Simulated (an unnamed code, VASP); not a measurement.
# Cross-check of CsO (Immm) between VASP and the unnamed code, part 2 of 2

Aim: how closely do two programs agree when they are given the same cell, functional and k mesh? The cell is taken from a series of runs on this material, whose earlier steps may have relaxed, scaled, displaced or heated it; both programs get it as it stands.

VASP 6.6.1 and the unnamed code.

So far. Step 2 (VASP: single point, HSE06): The run ends at a pressure of 1.62 GPa, with forces up to 0.069 eV/Å.

### Step 3. The unnamed code: single point, HSE06

Level of this step: the unnamed code beside VASP: Kohn-Sham DFT, plane waves, HSE06 (unnamed code).

The unnamed code runs on its PAW soft_1 files.

The same cell, functional, mesh and smearing now go to the unnamed code.

Contents of input.yaml:

```yaml
crystal:
  lattice:
    - [-2.135828963, 3.181216004, 3.7195110088]
    - [2.135828963, -3.181216004, 3.7195110088]
    - [2.135828963, 3.181216004, -3.7195110088]
  atoms:
    - { symbol: Cs, position: [0.25474126, 0.25474126, 0.0] }
    - { symbol: Cs, position: [0.74525874, 0.74525874, 0.0] }
    - { symbol: O, position: [0.616402367, 0.0, 0.616402367] }
    - { symbol: O, position: [0.383597633, 0.0, 0.383597633] }
basis:
  ecutwfc: 420
  xc_grid: 2
hamiltonian:
  xc: hse06
  pseudopotentials: { kind: paw, paw: { folder: soft_1 } }
kpoints:
  mp_grid: { grid: [5, 5, 5] }
scf:
  occupations: { method: fermi_dirac, width: 0.01 }
  max_iter: 150
output:
  forces: true
  stress: true
checkpoint:
  write: "../hse06.run"
  compress: false
  write_wavefunctions: false
  write_every: 100000
```

Run with:

```console
$ dft run input.yaml --threads 4 --pin off --max-ram 15073MiB --backend cpu --events-out ev --progress --plain --runs-dir out
```

Numbers of over 12 decimals in the logs are rounded to 6 here.

Log:

```text
Warning: output.stress: scf.convergence.dr2_threshold = 1e-7 eV (the SCF's general default) is looser than the 4e-10 eV advised for a printed stress (1e-10 eV for each atom of the cell: 4). What an SCF threshold leaves in a stress goes as its square root, and in the free energy as the threshold itself, and one threshold admits the most on a small cell: [figures from the program's tests cut] Set scf.convergence.dr2_threshold to 4e-10 eV or tighter. The threshold is an SCF's pass mark: one that does not reach it within its budget of iterations ends unconverged, or closes short of it on a stop that the run arms, and scf.convergence.dr2_threshold's page says what that costs each kind of run
Warning: output.stress: scf.exx.energy_threshold = 1e-6 eV is looser than the 4e-8 eV advised for a stress under a hybrid functional (1e-8 eV for each atom of the cell: 4). Every SCF of the exchange loop can meet its threshold on dr2 while the loop round them stops early: no threshold on dr2 bounds what that leaves in the stress. Set scf.exx.energy_threshold to 4e-8 eV or tighter. The threshold is the loop's pass mark: a loop that does not reach it within its budget of cycles ends unconverged, and scf.exx.energy_threshold's page has the law
Engine: dft, aarch64-unknown-linux-gnu
Pseudopotentials: kind: paw
Pseudopotential: Cs, paw, valence charge 9, recommended cutoff 420 eV (normal), soft_1/Cs.paw
Pseudopotential: O, paw, valence charge 6, recommended cutoff 420 eV (normal), soft_1/O.paw
Functional definition: HSE06
  parameter a = 0.25
  parameter omega = 0.11/bohr
  exchange = pbe_x - a*pbe_x_sr(omega) + a*exact_x_sr(omega)
  correlation = pbe_c
Crystal: 4 atoms, lattice volume = 101.089 Å³
Basis set: ecut = 420 eV, 1985 PW (Γ), exchange–correlation on 72×72×72 points (8 copies of the dense FFT grid, shifted against one another)
Bands: 19, of which v1, the nominal top of the filled ones, is band 15 counted from 1 (14 counted from 0)
Symmetry: 8 space group operations
Space group: Immm (ITA 71), of the structure as read, at distance tolerance 4.7e-5 Å
k-points: 27 of 125
Non-local potential: Cs, projectors of the file, l = 0: 3, l = 1: 2, l = 2: 2, l = 3: 2
Non-local potential: O, projectors of the file, l = 0: 2, l = 1: 2, l = 2: 1
PAW form: soft (Blöchl's): semilocal exchange-correlation on the pseudo side does not see the compensation charge
PAW frozen core: Cs, regenerated for the run's functional, and the local potential with it (the file was generated under x = pbe(κ = 0.804, μ = 0.219515), c = pbe(β = 0.066725))
PAW frozen core: O, regenerated for the run's functional, and the local potential with it (the file was generated under x = pbe(κ = 0.804, μ = 0.219515), c = pbe(β = 0.066725))
PAW one-centre angular grid: Cs, 194 points (default); XC on 96 Gauss nodes
PAW one-centre angular grid: O, 110 points (default); XC on 96 Gauss nodes
Initial density: superposition of atomic densities (chi_scale 0.1, normalization cell, long waves kept (reshape's long-wave potential 0.00 eV rms))
Initial wavefunctions: pseudopotential atomic-orbital guess
Functional: x = pbe(κ = 0.804, μ = 0.219515), c = pbe(β = 0.066725), warm-up for x = pbe(κ = 0.804, μ = 0.219515) + 0.25 (exact − pbe) at short range (hse, ω = 0.207870 Å⁻¹), c = pbe(β = 0.066725); HSE06 as pw.x's `hse` composes it (authors' and Libxc's form: `xc: wpbeh`)
SCF iter   1: F=—  HF=-12479.818707 eV  |F-HF|=—  |Δ(HF+E_count)|=         —  Δρ=1.36e-1  dr2=2.46e1  ethr=1.00e-1  ⟨swp⟩=7.8  Hψ=1826  notcnv=0
preconditioner: auto → none  [insulator: Δε(μ)=0.086 eV  Ē_g=9.716 eV  σ=0.010 eV  W_gap=0.75  n_scr=16 (ndim 8)  ℏωp=18.1 eV  f_vac=0.001  D(μ)=2.54/eV (n_scr^D=16)]
SCF iter   2: F=—  HF=-12476.258035 eV  |F-HF|=—  |Δ(HF+E_count)|=    3.56e0  Δρ=6.41e-2  dr2=5.26e0  ethr=8.19e-2  ⟨swp⟩=2.1  Hψ=1030  notcnv=0  defer=3
iter 3 solved again at ethr=3.05e-4 eV; its pass at ethr=1.75e-2 eV (dr2=9.14e-2 eV) is discarded
SCF iter   3: F=—  HF=-12475.723731 eV  |F-HF|=—  |Δ(HF+E_count)|=   5.34e-1  Δρ=1.03e-2  dr2=9.44e-2  ethr=3.05e-4  ⟨swp⟩=6.4  Hψ=3236  notcnv=0  defer=17
SCF iter   4: F=—  HF=-12475.706121 eV  |F-HF|=—  |Δ(HF+E_count)|=   1.76e-2  Δρ=3.58e-3  dr2=9.10e-3  ethr=3.05e-4  ⟨swp⟩=3.7  Hψ=1315  notcnv=0  defer=11
SCF iter   5: F=—  HF=-12475.705847 eV  |F-HF|=—  |Δ(HF+E_count)|=   2.75e-4  Δρ=1.05e-3  dr2=9.96e-4  ethr=3.03e-5  ⟨swp⟩=4.9  Hψ=1567  notcnv=0  defer=14
SCF iter   6: F=-12475.705582 eV  HF=-12475.705591 eV  |F-HF|=8.89e-6  |Δ(HF+E_count)|=   2.55e-4  Δρ=2.32e-4  dr2=3.14e-5  ethr=3.32e-6  ⟨swp⟩=5.1  Hψ=1630  notcnv=0  defer=27
SCF 1 stopped early in 6 iterations: F = -12475.705582 eV  dr2 = 3.14e-5
  greatest PAW one-centre occupation: 0.926 electrons in one spin orbital (limit 2), on the Cs atom at site 1 (counted from 0), in its partial waves of l = 0
Initial density: handed on by an earlier stage of this run
Initial wavefunctions: those handed on with the density
Functional: x = pbe(κ = 0.804, μ = 0.219515) + 0.25 (exact − pbe) at short range (hse, ω = 0.207870 Å⁻¹), c = pbe(β = 0.066725); HSE06 as pw.x's `hse` composes it (authors' and Libxc's form: `xc: wpbeh`)
Exchange kernel: α = 0.2500, screened, ω = 0.2079 Å⁻¹, Wigner–Seitz truncation, v(0) = 1046.6480 eV·Å³, q-mesh 5×5×5, nearest image of the exchange supercell L = 21.36 Å, pair-density grid 24×24×24, without the augmentation charges, whose exchange is taken in its separable form by FFT convolution over the k-point mesh (sized by the pseudopotential files, 36×36×24 at the most), smooth part of the exact exchange by density-matrix convolution
Frozen-core exchange: fock
SCF iter   1: F=—  HF=-12484.896078 eV  |F-HF|=—  |Δ(HF+E_count)|=         —  Δρ=6.22e-3  dr2=6.01e-2  ethr=1.05e-6  ⟨swp⟩=12.7  Hψ=3413  notcnv=0
preconditioner: auto → none  [insulator: Δε(μ)=3.548 eV  Ē_g=12.220 eV  σ=0.010 eV  W_gap=1.00  n_scr=16 (ndim 8)  ℏωp=18.1 eV  f_vac=0.084  D(μ)=0.00/eV (n_scr^D=0)]
SCF iter   2: F=—  HF=-12484.878749 eV  |F-HF|=—  |Δ(HF+E_count)|=   1.73e-2  Δρ=3.21e-3  dr2=9.51e-3  ethr=1.05e-6  ⟨swp⟩=7.1  Hψ=2338  notcnv=0  defer=10
SCF iter   3: F=—  HF=-12484.885775 eV  |F-HF|=—  |Δ(HF+E_count)|=   7.03e-3  Δρ=9.96e-4  dr2=1.16e-3  ethr=1.05e-6  ⟨swp⟩=7.2  Hψ=2173  notcnv=0  defer=36
SCF iter   4: F=—  HF=-12484.885515 eV  |F-HF|=—  |Δ(HF+E_count)|=   2.61e-4  Δρ=2.23e-4  dr2=1.37e-4  ethr=1.05e-6  ⟨swp⟩=4.9  Hψ=1578  notcnv=0  defer=5
SCF iter   5: F=—  HF=-12484.885632 eV  |F-HF|=—  |Δ(HF+E_count)|=   1.17e-4  Δρ=2.32e-4  dr2=5.46e-5  ethr=3.99e-7  ⟨swp⟩=5.5  Hψ=1329  notcnv=0  defer=33
SCF iter   6: F=-12484.885620 eV  HF=-12484.885619 eV  |F-HF|=9.84e-7  |Δ(HF+E_count)|=   1.34e-5  Δρ=2.50e-5  dr2=3.03e-6  ethr=1.77e-7  ⟨swp⟩=4.2  Hψ=1178  notcnv=0  defer=7
SCF 2 stopped early in 6 iterations: F = -12484.885620 eV  dr2 = 3.03e-6
  Residual-converged pass: ⟨swp⟩=4.1  Hψ=1731  notcnv=0  max |occ|·‖R‖ = 6.6e-6 eV (tolerance 6.7e-6 eV)  dr2=2.88e-6  dr2_onsite=3.45e-8  max |Δocc| = 0.0e0
  greatest PAW one-centre occupation: 0.923 electrons in one spin orbital (limit 2), on the Cs atom at site 1 (counted from 0), in its partial waves of l = 0
hybrid outer 1: dexx = +1.136e-2 eV, tail = 3.10e-5 eV
Exchange kernel: α = 0.2500, screened, ω = 0.2079 Å⁻¹, Wigner–Seitz truncation, v(0) = 1046.6480 eV·Å³, q-mesh 5×5×5, nearest image of the exchange supercell L = 21.36 Å, pair-density grid 24×24×24, without the augmentation charges, whose exchange is taken in its separable form by FFT convolution over the k-point mesh (sized by the pseudopotential files, 36×36×24 at the most), smooth part of the exact exchange by density-matrix convolution
Frozen-core exchange: fock
SCF iter   1: F=—  HF=-12484.885808 eV  |F-HF|=—  |Δ(HF+E_count)|=         —  Δρ=4.46e-5  dr2=1.27e-6  ethr=5.17e-7  ⟨swp⟩=8.3  Hψ=1425  notcnv=0
preconditioner: auto → none  [insulator: Δε(μ)=3.327 eV  Ē_g=12.151 eV  σ=0.010 eV  W_gap=1.00  n_scr=16 (ndim 8)  ℏωp=18.1 eV  f_vac=0.092  D(μ)=0.00/eV (n_scr^D=0)]
SCF iter   2: F=—  HF=-12484.885808 eV  |F-HF|=—  |Δ(HF+E_count)|=   1.53e-7  Δρ=2.60e-5  dr2=4.05e-7  ethr=3.17e-9  ⟨swp⟩=4.3  Hψ=1468  notcnv=0
SCF iter   3: F=—  HF=-12484.885809 eV  |F-HF|=—  |Δ(HF+E_count)|=   2.36e-7  Δρ=1.15e-5  dr2=1.47e-7  ethr=1.20e-9  ⟨swp⟩=5.3  Hψ=1421  notcnv=0  defer=14
SCF iter   4: F=—  HF=-12484.885809 eV  |F-HF|=—  |Δ(HF+E_count)|=   3.96e-8  Δρ=2.01e-6  dr2=5.13e-9  ethr=4.60e-10  ⟨swp⟩=4.0  Hψ=1178  notcnv=0  defer=9
SCF iter   5: F=-12484.885809 eV  HF=-12484.885809 eV  |F-HF|=2.87e-9  |Δ(HF+E_count)|=   1.16e-8  Δρ=1.52e-6  dr2=3.43e-9  ethr=1.35e-11  ⟨swp⟩=5.6  Hψ=1878  notcnv=0  defer=29
SCF 3 converged in 5 iterations: F = -12484.885809 eV  dr2 = 3.43e-9
  Residual-converged pass: ⟨swp⟩=3.2  Hψ=1326  notcnv=0  max |occ|·‖R‖ = 5.9e-7 eV (tolerance 6.3e-7 eV)  dr2=3.53e-9  dr2_onsite=6.91e-11  max |Δocc| = 0.0e0
hybrid outer 2: dexx = +4.275e-7 eV, tail = 1.81e-8 eV, Δε = 1.59e-3 eV (about 4.38e-5 eV left of the loop's levels), ΔF = 6.34e-3 eV/Å (tail 6.75e-4)
hybrid SCF converged: 2 outer / 11 inner (+6 warm-up), last move |dexx| = 4.28e-7 eV, tail = 1.81e-8 eV
Stability not checked: this state was not tested for a lower state beside it, because the functional holds exact exchange (a hybrid, or Hartree-Fock), whose exchange loop this test does not read (fock_operator; see scf.lower_state_search)
Free energy (F): -12484.885809 eV
Frozen-core exchange: fock
Harris-Foulkes:  -12484.885809 eV  (|F-HF|=2.87e-9)
Internal energy: -12484.885809 eV  (E = F + TS)
E sigma→0 (E₀):  -12484.885809 eV
Fermi energy:    7.845354 eV
--- Per-component energies (eV) ---
  E_band       = -117.796387
  E_kinetic    = 628.554634
  E_local      = -1389.916925  (includes V_loc(G=0)·N_el)
  E_nonlocal   = 148.160998
  E_hartree    = 551.317842
  E_xc         = -405.358238
  E_vxc        = -369.377864  (∫ρ·V_xc dr)
  E_exx        = -70.561982  (= α·E_x^exact, valence–valence)
  E_paw        = -10482.796380  (= ΣΔE_a)
  E_vpaw       = -96.732421  (= ΣTr[D̂ρ^β])
  E_aug_tail   = 0.001461  (compensation charges beyond the density's cutoff)
  E_ewald      = -1463.918286
  E_core_change = -0.368929  (= ΣΔE_core)
  E_smearing   = -0.000000  (= −TS)
  E_closure    = -0.000002  (closes the sum)
  Σ components = -12484.885809   (vs F -12484.885809, Δ=-1.82e-12)
--- Forces (eV/Å), atoms counted from 1 ---
  atom   1  Cs     0.00000000     0.00000000    -0.03687013
  atom   2  Cs     0.00000000     0.00000000     0.03687013
  atom   3  O      0.00000000    -0.25700026     0.00000000
  atom   4  O      0.00000000     0.25700026     0.00000000
  max |Σ_I F_I| component: 0.00e0 eV/Å
--- Stress (GPa, compression-positive) ---
        1.435604       0.000000       0.000000
        0.000000       0.890579       0.000000
        0.000000       0.000000       1.593574
  P = ⅓ Tr σ = 1.3066 GPa (13.066 kbar)
--- Band table (eV; the first three rows and the last of 27) ---
  k-point 0: bands = [... 11 lower, 1.9088, 1.9737, 5.4068, 6.1824, 9.5083]
  k-point 1: bands = [... 11 lower, 2.0124, 2.2125, 5.4431, 5.9466, 9.8826]
  k-point 2: bands = [... 11 lower, 2.2662, 2.4158, 5.4252, 5.4713, 10.2780]
  k-point 26: bands = [... 11 lower, 2.0412, 2.3080, 5.4251, 5.6070, 10.0268]
  guard bands above this table: 3 of the run's 19 bands. The solve was not asked for them (output.publish_guard_bands: true or output.eigenvalues: true publishes all)
```

It took 32 s on 4 threads of Arm Neoverse V2, shared host; peak memory 2.5 GiB.

The column dr2 measures how far the density is from self-consistency, as an energy; F and HF (Harris–Foulkes) agree once it is small.

The run ends at a pressure of 1.31 GPa, with forces up to 0.26 eV/Å.

### Step 4. Comparison

Known differences besides the potentials themselves: exact exchange at q = 0 is treated differently, which shows on coarse meshes; VASP keeps PBE cores, the unnamed code makes them for the functional; the cutoff is 420 eV in the unnamed code and 520 eV in VASP; VASP takes a coarser grid for exact exchange (PRECFOCK = Fast). Total energies have different zeros and are not compared.

Compared:

```
              quantity  unnamed  VASP  difference
        pressure (GPa)    1.31   1.62       -0.32
gap on the k mesh (eV)   3.326  3.327      -0.001
```

Forces (eV/Å; atoms numbered as in POSCAR):

```
atom       unnamed x, y, z          VASP x, y, z
 Cs1  0.000, 0.000, -0.037  0.000, 0.000, -0.069
 Cs2   0.000, 0.000, 0.037   0.000, 0.000, 0.069
  O3  0.000, -0.257, 0.000   0.000, 0.024, 0.000
  O4   0.000, 0.257, 0.000  0.000, -0.024, 0.000
```

The forces differ by 115 meV/Å r.m.s., where the r.m.s. force is 0.106 eV/Å in the unnamed code and 0.030 eV/Å in VASP: the atoms lie near their places of rest in VASP, so a percentage would say little (all taken over all components). A gap on the mesh is an upper bound, since the band edges may lie between its points.

### Step 5. Results

```json
{
  "r.m.s. force difference (single point, HSE06)": "115 meV/Å"
}
```

**Reading.** The r.m.s. force difference is 115 meV/Å (single point, HSE06), beyond the 12 meV/Å picked in this series as the mark of a large difference. What causes the difference of the single point, HSE06 pair stays open here. Such differences can come from data sets, numerical settings and the points named under the comparisons, not from the functional's error against experiment.

[Lines on the potential files, build, host, timing and source positions are cut from VASP's logs without a mark.]

[Logs are printed without paths, hosts, clocks, repeated set-up lines and the standing remarks that a program may print on its own settings, such as how far it seeks lower states.]

[Hosts, paths, dates, database ids (printed as entryN), source tags and the programs' standing remarks are cut or masked in the printed files.]

[VASP runs that did not converge can be left out without a line of their own.]
